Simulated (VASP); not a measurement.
# Si4N5 (a cell with a defect) in VASP: notebook

Si4N5 (a cell with a defect) is run at these levels: PBE, LDA; tasks: single point.

Program: VASP 6.6.1. These are calculated values, not measurements. Logs are shortened: lines on timing, memory, paths and dates and some standing lists are left out, and cuts for length are marked.

**1. The cell of the first run**

The cell holds a defect, 27 atoms: a = 7.663 Å, b = 7.663 Å, c = 5.852 Å, α = 90.00°, β = 90.00°, γ = 120.00°.

**2. Single point, PBE**

Input file INCAR:

```
SYSTEM = Si4N5
PREC = Accurate
ENCUT = 520
EDIFF = 1E-6
ISMEAR = 0
SIGMA = 0.01
LREAL = .False.
LASPH = .True.
NELM = 120
ALGO = Normal
ISIF = 2
LWAVE = .False.
LCHARG = .True.
GGA = PE
LELF = .True.
LVHAR = .True.
NBANDS = 80
NELECT = 120.0
GGA_COMPAT = .False.
```

Input file KPOINTS:

```
Automatic mesh
0
Gamma
  1 1 1
  0.25 0.25 0.25
```

Input file POSCAR:

```
Si4N5
1.0
    7.6633883300      0.0000000000      0.0000000000
   -3.8316941700      6.6366889800      0.0000000000
    0.0000000000      0.0000000000      5.8522780000
Si N
12 15
Direct
    0.2494246194      0.8458921062      0.3745585562
    0.4232614803      0.2288391498      0.0952024133
    0.8265860828      0.5911481806      0.1223246582
    0.1096809663      0.4687310980      0.3731679049
    0.5947575322      0.7624071408      0.3723543959
    0.7732039882      0.1602692945      0.1243964750
    0.2259568156      0.8237528633      0.8746622418
    0.4257025253      0.2305566828      0.6582736465
    0.8268638070      0.5903132247      0.6274094270
    0.1748048803      0.4138186899      0.8737998376
    0.5947176797      0.7615576653      0.8728048336
    0.7736785741      0.1603126788      0.6242717013
    0.3385291824      0.6797042087      0.3717951772
    0.6709077456      0.3272094646      0.1299684075
    0.9828093526      0.6403547362      0.3753697706
    0.2895485439      0.9769701042      0.1244601069
    0.6664586939      0.6881654199      0.1259735507
    0.0324338568      0.3322514209      0.1246103644
    0.7013701054      0.0224950405      0.3740772486
    0.3353480627      0.6733206301      0.8708644154
    0.6731116888      0.3273620871      0.6242161156
    0.9681660886      0.6629556051      0.8750947788
    0.2902938421      0.9785851031      0.6249894882
    0.6636276654      0.6847209040      0.6191193701
    0.3375677136      0.3126890241      0.8769624321
    0.0339709655      0.3306898261      0.6214077439
    0.7047192741      0.0229556000      0.8737690241
```

Potentials or basis: VASP PAW PBE potentials, release 64 (Si, N).

Launch:

```console
$ cat potpaw_PBE.64/Si/POTCAR potpaw_PBE.64/N/POTCAR > POTCAR
$ mpirun -np 1 vasp_std > vasp.out
```

OUTCAR:

```text
SYSTEM = Si4N5
   PREC = Accurate
   ENCUT = 520
   EDIFF = 1E-6
   ISMEAR = 0
   LREAL = .False.
   LASPH = .True.
   NELM = 120
   ISIF = 2
   GGA = PE
   NELECT = 120.0

 ion  position               nearest neighbor table
   1  0.249  0.846  0.375-  16 1.71  13 1.72  23 1.72  15 1.85   4 2.53   7 2.93   7 2.93   5 3.02
                             2 3.02   8 3.05
   2  0.423  0.229  0.095-  14 1.67  16 1.68  25 1.70   8 2.56   3 2.95   7 2.98   6 2.98   1 3.02

   3  0.827  0.591  0.122-  17 1.72  22 1.73  14 1.76  15 1.82   9 2.90   2 2.95   9 2.96   7 3.03
                            11 3.05   5 3.06   6 3.12   4 3.13
   4  0.110  0.469  0.373-  13 1.69  18 1.71  26 1.72  15 1.99   1 2.53   6 2.87  12 2.88  10 3.03
                            10 3.04   3 3.13   9 3.13
   5  0.595  0.762  0.372-  19 1.74  13 1.74  17 1.74  24 1.74  11 2.92  11 2.93   6 3.02   1 3.02
                            12 3.03   3 3.06   9 3.08
   6  0.773  0.160  0.124-  19 1.72  27 1.73  18 1.75  14 1.80   4 2.87  12 2.93  12 2.93   2 2.98
                             5 3.02  11 3.03  10 3.07   3 3.12
   7  0.226  0.824  0.875-  22 1.73  20 1.73  16 1.78  23 1.79   1 2.93   1 2.93  10 2.96   8 2.98
                             2 2.98   9 3.03   3 3.03  11 3.09
   8  0.426  0.231  0.658-  21 1.67  23 1.69  25 1.71   2 2.56   9 2.93  12 2.98   7 2.98   1 3.05

   9  0.827  0.590  0.627-  22 1.73  24 1.73  21 1.75  15 1.81   3 2.90   8 2.93   3 2.96   7 3.03
                            11 3.05   5 3.08  12 3.11   4 3.13
  10  0.175  0.414  0.874-  20 1.74  18 1.75  26 1.75  25 1.77   7 2.96  11 2.98   4 3.03   4 3.04
                            12 3.06   6 3.07
  11  0.595  0.762  0.873-  27 1.74  20 1.75  17 1.77  24 1.77   5 2.92   5 2.93  10 2.98  12 3.02
                             6 3.03   9 3.05   3 3.05   7 3.09
  12  0.774  0.160  0.624-  27 1.72  19 1.73  26 1.75  21 1.79   4 2.88   6 2.93   6 2.93   8 2.98
                            11 3.02   5 3.03  10 3.06   9 3.11
  13  0.339  0.680  0.372-   4 1.69   1 1.72   5 1.74
  14  0.671  0.327  0.130-   2 1.67   3 1.76   6 1.80
  15  0.983  0.640  0.375-   9 1.81   3 1.82   1 1.85   4 1.99
  16  0.290  0.977  0.124-   2 1.68   1 1.71   7 1.78
  17  0.666  0.688  0.126-   3 1.72   5 1.74  11 1.77
  18  0.032  0.332  0.125-   4 1.71  10 1.75   6 1.75
  19  0.701  0.022  0.374-   6 1.72  12 1.73   5 1.74
  20  0.335  0.673  0.871-   7 1.73  10 1.74  11 1.75
  21  0.673  0.327  0.624-   8 1.67   9 1.75  12 1.79
  22  0.968  0.663  0.875-   3 1.73   9 1.73   7 1.73
  23  0.290  0.979  0.625-   8 1.69   1 1.72   7 1.79
  24  0.664  0.685  0.619-   9 1.73   5 1.74  11 1.77
  25  0.338  0.313  0.877-   2 1.70   8 1.71  10 1.77
  26  0.034  0.331  0.621-   4 1.72  10 1.75  12 1.75
  27  0.705  0.023  0.874-  12 1.72   6 1.73  11 1.74

  LATTYP: Found a hexagonal cell.
 ALAT       =     7.6633883300
 C/A-ratio  =     0.7636671597

  Lattice vectors:

 A1 = (   7.6633883300,   0.0000000000,   0.0000000000)
 A2 = (  -3.8316941700,   6.6366889800,   0.0000000000)
 A3 = (   0.0000000000,   0.0000000000,   5.8522780000)

[... 171 lines left out ...]
   EFERMI =   0.00;   METHOD = LEGACY
   ISMEAR =     0;   SIGMA  =   0.01  broadening in eV -4-tet -1-fermi 0-gaus
   EFERMI_NEDOS =   21; number of points for ismear=-14 and -15
   IALGO  =     38    algorithm
   IMIX   =      4    mixing-type and parameters
     AMIX     =   0.40;   BMIX     =  1.00
     AMIX_MAG =   1.60;   BMIX_MAG =  1.00
  volume/ion in A,a.u.               =      11.02        74.39
  Fermi-wavevector in a.u.,A,eV,Ry     =   1.209399  2.285432 19.900496  1.462645
  Thomas-Fermi vector in A             =   2.344977
   LORBIT       =      0    0 simple, 1 ext, 2 COOP (PROOUT), +10 PAW based schemes
   GGA     = PE    functional components
   LHFCALC =     F    Hartree Fock is set to
   AEXX    =    0.0000 exact exchange contribution
   IVDW    =     0    specifies the selected vdW correction
   LEPSILON=     F    determine dielectric tensor
   LRPA    =     F    only Hartree local field effects (RPA)
 non-spin polarized calculation
 Gauss-broadening in eV      SIGMA  =   0.01
  energy-cutoff  :      520.00
  volume of cell :      297.64
 maximum number of plane-waves:      8005
 NGX is ok and might be reduce to    60
   NGX = 29   NGY = 29   NGZ = 21

 number of electron     120.0000001 magnetization

 Free energy of the ion-electron system (eV)
  ---------------------------------------------------
  ext. energy  EPLUGINS =         0.00000000
  ---------------------------------------------------
  free energy    TOTEN  =      -236.64396111 eV

  energy without entropy =     -236.64396111  energy(sigma->0) =     -236.64396111

 E-fermi :   5.7327     XC(G=0): -10.3683

 val. band max:        5.6780827099   @ k =   0.5000   0.2500   0.2500
 cond. band min:       6.6817666908   @ k =  -0.2500   0.5000   0.2500
 fundamental gap:      1.0036839809
 Fermi energy:         5.7326577035

 k-point     1 :       0.2500    0.2500    0.2500
  band No.  band energies     occupation
      1     -11.3779      2.00000
      2     -11.1433      2.00000
      3     -10.4974      2.00000
      4     -10.1329      2.00000
      5      -9.9525      2.00000
      6      -9.6604      2.00000
[... 439 lines left out ...]
     71      12.3779      0.00000
     72      12.4401      0.00000
 [bands above 72 left out]

------------------------ aborting loop because EDIFF is reached ----------------------------------------

  FORCE on cell =-STRESS in cart. coord.  units (eV):
  Direction    XX          YY          ZZ          XY          YZ          ZX
  --------------------------------------------------------------------------------------
  -------------------------------------------------------------------------------------
  Total      -35.1202346    -21.2926001    -24.0369690      3.9014399     -0.3955492      0.0971242
  in kB     -189.0474154   -114.6151516   -129.3877136     21.0009168     -2.1291870      0.5228060
  external PRESSURE =    -144.3500935 kB  Pullay stress =       0.0000000 kB

 VOLUME and BASIS-vectors are now :
 -----------------------------------------------------------------------------
  energy-cutoff  :      520.00
  volume of cell :      297.64
      direct lattice vectors                 reciprocal lattice vectors
     7.663388330  0.000000000  0.000000000     0.130490582  0.075338772  0.000000000
    -3.831694170  6.636688980  0.000000000     0.000000000  0.150677545  0.000000000
     0.000000000  0.000000000  5.852278000     0.000000000  0.000000000  0.170873632

 POSITION                                       TOTAL-FORCE (eV/Angst)
 -----------------------------------------------------------------------------------
     -1.32976      5.61392      2.19202        -0.091275     -0.168064      0.127136
      2.36678      1.51873      0.55715        -0.002188      0.096942     -0.100821
      4.06935      3.92327      0.71588         0.082499     -0.062647     -0.003578
     -0.95551      3.11082      2.18388        -0.040512      0.042668      0.091635
      1.63655      5.05986      2.17912        -0.008590     -0.091028      0.090612
      5.31126      1.06366      0.72800         0.016422      0.071523     -0.025103
[... 19 lines left out ...]
     -1.00677      2.19469      3.63665        -0.113166     -0.085729      0.031835
      5.31258      0.15235      5.11354        -0.034585      0.100935      0.073227
 -----------------------------------------------------------------------------------
    total drift:                               -0.000086     -0.000458     -0.000280

  FREE ENERGIE OF THE ION-ELECTRON SYSTEM (eV)
  ---------------------------------------------------
  free  energy   TOTEN  =      -236.6439611065 eV

  energy  without entropy=     -236.6439611065  energy(sigma->0) =     -236.64396111
```

stdout:

```text
POSCAR found type information on POSCAR SiN
 POSCAR found :  2 types and      27 ions
 scaLAPACK will be used
 -----------------------------------------------------------------------------
|                                                                             |
|                                                                             |
|     You have a (more or less) 'large supercell' and for larger cells it     |
|     might be more efficient to use real-space projection operators.         |
|     Therefore, try LREAL= Auto in the INCAR file.                           |
|     Mind: For very accurate calculation, you might also keep the            |
|     reciprocal projection scheme (i.e. LREAL=.FALSE.).                      |
|                                                                             |
 -----------------------------------------------------------------------------

 LDA part: xc-table for (Slater+PW92), standard interpolation
 POSCAR, INCAR and KPOINTS ok, starting setup
 FFT: planning ... GRIDC
 FFT: planning ... GRID_SOFT
 FFT: planning ... GRID
 WAVECAR not read
 entering main loop
 the old and the new charge density differ
 old charge density:   123.00000 new  120.00000
    0.397E+01
```

It took 6.5 min on 1 thread of Intel Xeon 8481C, shared host; peak memory 0.47 GiB.

Results:

```
Free energy   : -236.6440 eV
Largest force : 0.230 eV/Å
```

Forces on the atoms (eV/Å):
```
Si  -0.091 -0.168  0.127
Si  -0.002  0.097 -0.101
Si   0.082 -0.063 -0.004
Si  -0.041  0.043  0.092
Si  -0.009 -0.091  0.091
Si   0.016  0.072 -0.025
Si  -0.083 -0.108 -0.085
Si  -0.094  0.006  0.073
Si  -0.006  0.087  0.031
Si   0.042  0.029 -0.079
Si   0.005 -0.125 -0.055
Si   0.161  0.069 -0.082
N    0.028  0.013  0.017
N    0.086  0.025 -0.007
N    0.171  0.078 -0.076
N   -0.008 -0.017 -0.038
N   -0.084 -0.008  0.045
N   -0.073 -0.121 -0.004
N   -0.035  0.083  0.028
N   -0.037  0.012  0.103
N   -0.018 -0.014 -0.081
N    0.085  0.092 -0.044
N    0.021 -0.080 -0.002
N    0.018  0.055  0.057
N    0.015  0.018 -0.085
N   -0.113 -0.086  0.032
N   -0.035  0.101  0.073
```

Caveat: the cell carries a net charge on a neutralising background, which shifts energy and pressure; the cell is charged against a uniform background, so pressure and absolute levels hang on convention.

[end of part 1 of 2]
